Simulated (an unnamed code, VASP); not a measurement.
**P (P monolayer (from Cmce)) in two plane-wave programs**

Wanted: the spread between two codes on one cell, functional and k mesh. Of the first pair: The structure shown is the start of the unnamed-code relaxation below; VASP solves that cell, so the two are compared at the walk's first step.

Main program and level: unnamed code; plane waves, with VASP 6.6.1 beside it; LDA.

## 1. Set-up

The cell holds 4 atoms: 4 P. Cell: a = 3.316 Å, b = 4.379 Å, c = 28.062 Å, α = 90.0°, β = 90.0°, γ = 90.0°. Vacuum lies along c. The height across the vacuum is the one that the program set for its solve, not the one typed.

## 2. The unnamed code: relaxation, LDA

The unnamed code runs on its default PAW (the set named soft_2) files.

The two programs are compared at the cell with which this relaxation starts, whose forces are those of its first step.

Contents of input.yaml:

```yaml
crystal:
  lattice:
    - [3.3164, 0.0, 0.0]
    - [0.0, 4.3793, 0.0]
    - [0.0, 0.0, 26.130768]
  atoms:
    - { symbol: P, position: [0.0, 0.0, 0.5407712] }
    - { symbol: P, position: [0.0, 0.16136, 0.4592288] }
    - { symbol: P, position: [0.5, 0.66136, 0.5407712] }
    - { symbol: P, position: [0.5, 0.5, 0.4592288] }
  periodic: [true, true, false]
basis:
  ecutwfc: 420
  xc_grid: 2
hamiltonian:
  xc: lda
kpoints:
  mp_grid: { grid: [10, 8, 1] }
scf:
  occupations: { method: fermi_dirac, width: 0.02 }
  max_iter: 60
relax:
  f_tol: 0.005
  max_steps: 60
  cell: {}
output:
  forces: true
checkpoint:
  write: "../cell.run"
  compress: false
  write_wavefunctions: false
  write_every: 100000
```

On the command line:

```bash
> dft run input.yaml --threads 4 --pin off --max-ram 15073MiB --backend cpu --events-out ev --progress --plain --runs-dir out
```

Numbers of over 12 decimals in the logs are rounded to 6 here.

Log:

```text
Warning: crystal.periodic: the lattice vector that does not repeat stood 0.000° off the slab's normal, 26.131 Å along it as the deck builds it. The run solves the slab on a vector along the normal, 28.062 Å long, with every atom where it was (on the deck's vector they left 24.00 Å outside them, and the widest stretch free of ions among them is 2.13 Å). A fractional position that the run reports is one of the run's ce [...]
crystal.periodic: the lattice vector that does not repeat stood 0.000° off the slab's normal, 26.131 Å along it as the deck builds it. The run solves the slab on a vector along the normal, 28.062 Å long, with every atom where it was (on the deck's vector they left 24.00 Å outside them, and the widest stretch free of ions among them is 2.13 Å). A fractional position that the run reports is one of the run's cell, which [...]
Engine: dft, aarch64-unknown-linux-gnu
Pseudopotentials: kind: paw
Pseudopotential: P, paw, valence charge 5, recommended cutoff 420 eV (normal), P.paw
Functional definition: SPW92
  exchange = slater_x
  correlation = pw_c
Crystal: 4 atoms, lattice volume = 407.552 Å³
Basis set: ecut = 420 eV, 8013 PW (Γ), exchange–correlation on 48×60×384 points (8 copies of the dense FFT grid, shifted against one another)
Bands: 14, of which v1, the nominal top of the filled ones, is band 10 counted from 1 (9 counted from 0)
Symmetry: 8 space group operations
Space group: Pmna (ITA 53), of the structure as read, at distance tolerance 7.4e-5 Å
k-points: 30 of 80
Non-local potential: P, projectors of the file, l = 0: 2, l = 1: 2, l = 2: 2
PAW form: soft (Blöchl's): semilocal exchange-correlation on the pseudo side does not see the compensation charge
PAW frozen core: P, regenerated for the run's functional, and the local potential with it (the file was generated under x = pbe(κ = 0.804, μ = 0.219515), c = pbe(β = 0.066725))
PAW one-centre angular grid: P, 110 points (default); XC on 64 Gauss nodes
Initial density: superposition of atomic densities (neutral atoms: chi_scale 0, normalization atom), corrected by the library's trained network
Initial wavefunctions: pseudopotential atomic-orbital guess
Functional: x = slater, c = lda
SCF iter   1: F=—  HF=-2903.456372 eV  |F-HF|=—  |Δ(HF+E_count)|=         —  Δρ=2.03e-3  dr2=1.07e-2  ethr=1.77e-3  ⟨swp⟩=13.4  Hψ=4594  notcnv=0
preconditioner: auto → Resta (q_TF=auto, 1.651 Å⁻¹)  ε∞=1.9  [insulator: Δε(μ)=0.594 eV  Ē_g=8.769 eV  σ=0.020 eV  W_gap=1.00  n_scr=28 (ndim 8)  ℏωp=8.2 eV  f_vac=0.761  D(μ)=0.00/eV (n_scr^D=0)  ε∞_Penn≈1.9  vacuum switching on, ρ_ref=5.6e-3 e/Å³]
SCF iter   2: F=—  HF=-2903.455708 eV  |F-HF|=—  |Δ(HF+E_count)|=   6.64e-4  Δρ=9.80e-4  dr2=2.40e-3  ethr=5.37e-5  ⟨swp⟩=3.4  Hψ=1226  notcnv=0
SCF iter   3: F=—  HF=-2903.455872 eV  |F-HF|=—  |Δ(HF+E_count)|=   1.64e-4  Δρ=8.81e-5  dr2=5.15e-5  ethr=1.20e-5  ⟨swp⟩=2.6  Hψ=753  notcnv=0
[...]
Crystal: 4 atoms, lattice volume = 401.183 Å³
Basis set: ecut = 420 eV, 7865 PW (Γ), exchange–correlation on 48×60×384 points (8 copies of the dense FFT grid, shifted against one another)
Initial density: handed on by an earlier stage of this run
Initial wavefunctions: those handed on with the density
iter 1 solved again at ethr=1.18e-5 eV; its pass at ethr=3.10e-3 eV (dr2=2.35e-3 eV) is discarded
SCF iter   1: F=—  HF=-2903.470050 eV  |F-HF|=—  |Δ(HF+E_count)|=         —  Δρ=5.83e-4  dr2=2.38e-3  ethr=1.18e-5  ⟨swp⟩=3.4  Hψ=4830  notcnv=0
preconditioner: auto → Resta (q_TF=auto, 1.655 Å⁻¹)  ε∞=1.9  [insulator: Δε(μ)=0.575 eV  Ē_g=8.852 eV  σ=0.020 eV  W_gap=1.00  n_scr=28 (ndim 8)  ℏωp=8.3 eV  f_vac=0.757  D(μ)=0.00/eV (n_scr^D=0)  ε∞_Penn≈1.9  vacuum switching on, ρ_ref=5.7e-3 e/Å³]
SCF iter   2: F=—  HF=-2903.469255 eV  |F-HF|=—  |Δ(HF+E_count)|=   7.95e-4  Δρ=2.30e-4  dr2=2.31e-4  ethr=1.18e-5  ⟨swp⟩=2.1  Hψ=651  notcnv=0
SCF iter   3: F=—  HF=-2903.469215 eV  |F-HF|=—  |Δ(HF+E_count)|=   4.00e-5  Δρ=7.12e-5  dr2=2.21e-5  ethr=1.16e-6  ⟨swp⟩=3.1  Hψ=939  notcnv=0
SCF iter   4: F=—  HF=-2903.469211 eV  |F-HF|=—  |Δ(HF+E_count)|=   4.01e-6  Δρ=1.90e-5  dr2=1.42e-6  ethr=1.11e-7  ⟨swp⟩=2.2  Hψ=679  notcnv=0
SCF iter   5: F=-2903.469211 eV  HF=-2903.469211 eV  |F-HF|=6.05e-9  |Δ(HF+E_count)|=   2.73e-8  Δρ=3.55e-6  dr2=5.91e-8  ethr=2.00e-9  ⟨swp⟩=6.9  Hψ=2230  notcnv=0
SCF 2 converged in 5 iterations: F = -2903.469211 eV  dr2 = 5.91e-8
relax step   2: F+E_penalty+E_count = -2903.46921130 eV  Δ(F+E_penalty+E_count) = -1.330e-2 eV  max|allowed force component| = 1.467e-1 eV/Å  Δτ_max = 0.0073 Å  P = -0.491 N/m  Ω = 401.183 Å³  energy of the carried Pulay correction = +3.750e-4 eV  fix = [c, alpha, beta]  reactions: c +0.000 N/m  (5 SCF iters, dr2 threshold 4.00e-7 eV, accepted)
[...]
relax step   3: F+E_penalty+E_count = -2903.47241260 eV  Δ(F+E_penalty+E_count) = -3.201e-3 eV  max|allowed force component| = 2.184e-2 eV/Å  Δτ_max = 0.0074 Å  P = -0.021 N/m  Ω = 399.828 Å³  energy of the carried Pulay correction = +4.556e-4 eV  fix = [c, alpha, beta]  reactions: c +0.000 N/m  (4 SCF iters, dr2 threshold 4.00e-7 eV, accepted)
[...]
relax step   4: F+E_penalty+E_count = -2903.47248311 eV  Δ(F+E_penalty+E_count) = -7.050e-5 eV  max|allowed force component| = 3.817e-3 eV/Å  Δτ_max = 0.0011 Å  P = +0.009 N/m  Ω = 399.927 Å³  energy of the carried Pulay correction = +4.497e-4 eV  fix = [c, alpha, beta]  reactions: c +0.000 N/m  (4 SCF iters, dr2 threshold 2.98e-8 eV, accepted)
[...]
relax step   5: F+E_penalty+E_count = -2903.47208232 eV  Δ(F+E_penalty+E_count) = +4.008e-4 eV  max|allowed force component| = 3.710e-3 eV/Å  Δτ_max = 0.0000 Å  P = +0.004 N/m  Ω = 399.927 Å³  fix = [c, alpha, beta]  reactions: c +0.000 N/m  stress off target by 3.16e-2 N/m on what of the cell is left free  SCF on the basis re-selected at this cell (its energy is not comparable with the rows above)  (6 SCF iters)
basis re-selected at this cell: Δ(F+E_penalty+E_count) = +4.008e-4 eV, ΔP = -0.005 N/m vs the last step (what re-selecting the basis moved, of the pressure what is left beyond the Pulay correction that the steps carried, after the strain that the cell walked since its last selection, with what the two solves' SCF thresholds leave and, on support functions, any second-order correction that the steps lacked; it is no m [...]
SCF converged after 6 iterations
Free energy (F): -2903.472082 eV
Harris-Foulkes:  -2903.472082 eV  (|F-HF|=1.18e-11)
Internal energy: -2903.472082 eV  (E = F + TS)
E sigma→0 (E₀):  -2903.472082 eV
Entropy (-TS):   -0.000000 eV (-0.000 meV/atom)
Fermi energy:    -4.733954 eV
--- Per-component energies (eV) ---
  E_band       = -227.037414
  E_kinetic    = 282.850014
  E_local      = -14560.142688  (includes V_loc(G=0)·N_el)
  E_nonlocal   = 141.375323
  E_hartree    = 7092.422268
  E_xc         = -244.076263
  E_vxc        = -242.695435  (∫ρ·V_xc dr)
  E_paw        = -2160.253984  (= ΣΔE_a)
  E_vpaw       = -33.269268  (= ΣTr[D̂ρ^β])
  E_aug_tail   = 0.000013  (compensation charges beyond the density's cutoff)
  E_ewald      = 6543.883828
  E_core_change = 0.469406  (= ΣΔE_core)
  E_smearing   = -0.000000  (= −TS)
  E_closure    = -0.000000  (closes the sum)
  Σ components = -2903.472082   (vs F -2903.472082, Δ=0.00e0)
--- Forces (eV/Å), atoms counted from 1 ---
  atom   1  P      0.00000000    -0.00370990     0.00132198
  atom   2  P      0.00000000     0.00370990    -0.00132198
  atom   3  P      0.00000000     0.00370990     0.00132198
  atom   4  P      0.00000000    -0.00370990    -0.00132198
  max |Σ_I F_I| component: 1.11e-16 eV/Å
--- 2D stress c σ (N/m, compression-positive) ---
       -0.024366       0.000000       0.000000
        0.000000       0.031561       0.000000
        0.000000       0.000000       0.000000
  P = ½ c Tr σ = 0.0036 N/m
--- Relaxed structure (4 steps of the walk, 4 accepted, 1 SCFs on fresh bases) ---
  F+E_penalty+E_count = -2903.47208232 eV   max|allowed force component| = 3.710e-3 eV/Å   (the final SCF, on the basis selected at the relaxed cell)
  cell:  # Å, volume = 399.9269 Å³
    - [3.273442, 0.0, 0.0]
    - [0.0, 4.353761, 0.0]
    - [0.0, 0.0, 28.061531]
  atoms:
    - { symbol: P, position: [0.0, 7.760143019520036e-5, 0.503245] }
    - { symbol: P, position: [0.0, 0.161282, 0.427950] }
    - { symbol: P, position: [0.5, 0.661282, 0.503245] }
    - { symbol: P, position: [0.5, 0.500078, 0.427950] }
```

Wall time 13 s (4 threads of Arm Neoverse V1, shared host); peak memory 0.63 GiB.

## 3. VASP: single point, LDA, start cell, pair 1

The same cell, functional (in two slightly different forms), mesh and smearing now go to VASP, with its own data sets.

Lines of VASP's logs that name or quote its potential files are left out.

Contents of INCAR:

```
SYSTEM = P
PREC = Accurate
ENCUT = 400
EDIFF = 1E-06
NELM = 120
ISMEAR = -1
SIGMA = 0.02
LREAL = .FALSE.
ALGO = Normal
GGA = PW92
NBANDS = 16
LORBIT = 11
LWAVE = .FALSE.
LCHARG = .FALSE.
ISIF = 2
LDIPOL = .TRUE.
IDIPOL = 3
DIPOL = 0.5 0.5 0.466
LVHAR = .TRUE.
LASPH = .TRUE.
GGA_COMPAT = .FALSE.
EFERMI = MIDGAP
NELMDL = -8
```

Contents of POSCAR:

```
P
1.0
    3.3164000000      0.0000000000      0.0000000000
    0.0000000000      4.3793000000      0.0000000000
    0.0000000000      0.0000000000     28.0615310000
P
4
Direct
    0.0000000000      1.0000000000      0.5035636509
    0.0000000000      0.1613600347      0.4276317283
    0.5000000000      0.6613600347      0.5035636509
    0.5000000000      0.5000000000      0.4276317283
```

Contents of KPOINTS:

```
Automatic mesh
0
Gamma
10 8 1
0 0 0
```

The projector-augmented-wave data sets are P (LDA family, release 64).

On the command line:

```bash
> mpirun -np 1 vasp_std
```

Log:

```text
[banner, memory and clock lines left out]
running    1 mpi-ranks, on    1 nodes
 distrk:  each k-point on    1 cores,    1 groups
 distr:  one band on    1 cores,    1 groups

 POSCAR found type information on POSCAR P
 POSCAR found :  1 types and       4 ions
|                                                                             |
|               ----> ADVICE to this user running VASP <----                  |
|                                                                             |
|     You enforced a specific xc type in the INCAR file but a different       |
|     [... a line on the potential file left out ...]
|     I HOPE YOU KNOW WHAT YOU ARE DOING!                                     |
|                                                                             |

 LDA part: xc-table for (Slater(with rela. corr.)+PW92), standard interpolation
 POSCAR, INCAR and KPOINTS ok, starting setup
 FFT: planning ... GRIDC
 FFT: planning ... GRID_SOFT
 FFT: planning ... GRID
 WAVECAR not read
 entering main loop
       N       E                     dE             d eps       ncg     rms          rms(c)
DAV:   1     0.133295841844E+03    0.13330E+03   -0.53924E+03   968   0.693E+02
DAV:   2    -0.733773342015E+01   -0.14063E+03   -0.13462E+03  1576   0.145E+02
DAV:   3    -0.236881361597E+02   -0.16350E+02   -0.16292E+02  1344   0.613E+01
DAV:   4    -0.240274657781E+02   -0.33933E+00   -0.33854E+00  1336   0.114E+01
DAV:   5    -0.240387067672E+02   -0.11241E-01   -0.11239E-01  1504   0.189E+00
DAV:   6    -0.240388513962E+02   -0.14463E-03   -0.14461E-03  1408   0.196E-01
DAV:   7    -0.240388574204E+02   -0.60242E-05   -0.60241E-05  1528   0.355E-02
DAV:   8    -0.240388575024E+02   -0.82066E-07   -0.81995E-07  1184   0.335E-03    0.103E+01
DAV:   9    -0.238339995599E+02    0.20486E+00   -0.11838E-01  1208   0.174E+00    0.604E+00
DAV:  10    -0.237390275666E+02    0.94972E-01   -0.20400E-01  1264   0.229E+00    0.332E-01
DAV:  11    -0.237383618567E+02    0.66571E-03   -0.14120E-02  1184   0.748E-01    0.147E-01
DAV:  12    -0.237384433223E+02   -0.81466E-04   -0.67000E-04  1552   0.157E-01    0.109E-01
DAV:  13    -0.237387425865E+02   -0.29926E-03   -0.33273E-04  1120   0.926E-02    0.753E-02
DAV:  14    -0.237388553717E+02   -0.11279E-03   -0.13025E-04  1232   0.533E-02    0.219E-02
[...]
DAV:  18    -0.237398927959E+02   -0.15868E-03   -0.13525E-05  1152   0.116E-02    0.746E-03
DAV:  19    -0.237399381302E+02   -0.45334E-04   -0.29209E-06  1144   0.699E-03    0.251E-03
DAV:  20    -0.237399588340E+02   -0.20704E-04   -0.54912E-07  1048   0.323E-03    0.840E-04
DAV:  21    -0.237399833339E+02   -0.24500E-04   -0.10559E-06   936   0.296E-03    0.233E-03
DAV:  22    -0.237399884744E+02   -0.51405E-05   -0.89430E-08  1008   0.122E-03    0.395E-04
DAV:  23    -0.237399958632E+02   -0.73888E-05   -0.29370E-07   936   0.184E-03    0.122E-03
DAV:  24    -0.237399980467E+02   -0.21835E-05   -0.59416E-08   968   0.103E-03    0.306E-04
DAV:  25    -0.237399988030E+02   -0.75631E-06   -0.13217E-08   864   0.416E-04
   1 F= -.23739999E+02 E0= -.23739999E+02  d E =-.478023E-08
```

Hardware: 1 MPI rank of AMD EPYC 9R45 (Zen 5), shared host.

(Part 1 of 2 ends here.)

[Lines on the potential files, build, host, timing and source positions are cut from VASP's logs without a mark.]

[Logs are printed without paths, hosts, clocks, repeated set-up lines and the standing remarks that a program may print on its own settings, such as how far it seeks lower states.]

[Hosts, paths, dates, database ids (printed as entryN), source tags and the programs' standing remarks are cut or masked in the printed files.]

[VASP runs that did not converge can be left out without a line of their own.]
